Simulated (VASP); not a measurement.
# Bi: intraband terms of a metal's spectrum

Bi, Im-3m (no. 229), 1 atom in the cell. PBE, independent-particle dielectric function; PAW potentials Bi_d (PBE set).

## Input

INCAR.step1:
```
SYSTEM = Bi
PREC = Accurate
ENCUT = 290
ISMEAR = 1
SIGMA = 0.1
EDIFF = 1E-7
LASPH = .True.
KPAR = 4
LWAVE = .False.
LCHARG = .True.
LMAXMIX = 4
```

INCAR.step2:
```
SYSTEM = Bi
PREC = Accurate
ENCUT = 290
ISMEAR = 0
SIGMA = 0.3
EDIFF = 1E-6
LASPH = .True.
KPAR = 4
LWAVE = .True.
LCHARG = .False.
LMAXMIX = 4
ICHARG = 11
NBANDS = 22
NEDOS = 3000
OMEGAMAX = 30
CSHIFT = 0.1
```

INCAR.step3, as INCAR.step2 but for:
```
- LWAVE = .True.
+ LWAVE = .False.
+ LOPTICS = .True.
+ ALGO = None
+ NELM = 1
+ ISTART = 1
```

INCAR.step4, as INCAR.step3 but for:
```
+ WPLASMAI = 0.03
```

INCAR.step5 to INCAR.step6 change the same tag again: WPLASMAI = 0.1, 0.3.

INCAR.step7, as INCAR.step6 but for:
```
- WPLASMAI = 0.3
+ RTIME = 20
```

INCAR.step8, as INCAR.step7 but for:
```
- RTIME = 20
+ RTIME = 1
```

INCAR.step9, as INCAR.step8 but for:
```
- RTIME = 1
+ LNABLA = .True.
```

INCAR.step10, as INCAR.step9 but for:
```
- ISMEAR = 0
- LNABLA = .True.
+ ISMEAR = -5
```

KPOINTS.step1:
```
k-points
0
Gamma
  9 9 9
```

KPOINTS.step2:
```
k-points
0
Gamma
  24 24 24
```

POSCAR:
```
Bi
1.0
   -1.9814305318      1.9814305318      1.9814305318
    1.9814305318     -1.9814305318      1.9814305318
    1.9814305318      1.9814305318     -1.9814305318
Bi
1
Direct
    0.0000000000      0.0000000000      0.0000000000
```

Commands (each step's output is kept before the next begins):
```
cat potpaw_PBE.64/Bi_d/POTCAR > POTCAR
cp INCAR.step1 INCAR
cp KPOINTS.step1 KPOINTS
mpirun -np 4 vasp_std > vasp.out
cp INCAR.step2 INCAR
cp KPOINTS.step2 KPOINTS
mpirun -np 4 vasp_std > vasp.out
cp INCAR.step3 INCAR
mpirun -np 4 vasp_std > vasp.out
cp INCAR.step4 INCAR
mpirun -np 4 vasp_std > vasp.out
cp INCAR.step5 INCAR
mpirun -np 4 vasp_std > vasp.out
cp INCAR.step6 INCAR
mpirun -np 4 vasp_std > vasp.out
cp INCAR.step7 INCAR
mpirun -np 4 vasp_std > vasp.out
cp INCAR.step8 INCAR
mpirun -np 4 vasp_std > vasp.out
cp INCAR.step9 INCAR
mpirun -np 4 vasp_std > vasp.out
cp INCAR.step10 INCAR
mpirun -np 4 vasp_std > vasp.out
```

## Result

- Bands: 22

One ground state, settings moved in the last step alone:

| Settings | Plasma frequency (eV) | Im ε at 0.5 eV | Im ε at 1 eV | Im ε at 2 eV | Im ε at 4 eV | Time (s) |
|---|---|---|---|---|---|---|
| interband part alone | 10.18 | 17.4 | 19.1 | 15.0 | 4.5 | 22 |
| Drude term, WPLASMAI 0.03 | 10.18 | 42.2 | 22.2 | 15.4 | 4.6 | 20 |
| Drude term, WPLASMAI 0.1 | 10.18 | 97.2 | 29.4 | 16.3 | 4.7 | 26 |
| Drude term, WPLASMAI 0.3 | 10.18 | 200.5 | 47.7 | 18.8 | 5.0 | 25 |
| relaxation time RTIME 20 fs | 10.18 | 44.6 | 22.5 | 15.4 | 4.6 | 22 |
| relaxation time RTIME 1 fs | 10.18 | 217.2 | 66.7 | 22.7 | 5.6 | 21 |
| transversal form (LNABLA) | 10.26 | 17.7 | 19.5 | 15.2 | 4.6 | 23 |
| tetrahedron method | – | – | – | – | – | no result |

Limits: Spin-orbit coupling is left out, which can matter with atoms this heavy.

VASP 6.6.1 took 220 s on 4 cores (Intel Xeon Platinum 8259CL @ 2.50GHz (Skylake/Cascade Lake)), a shared host.
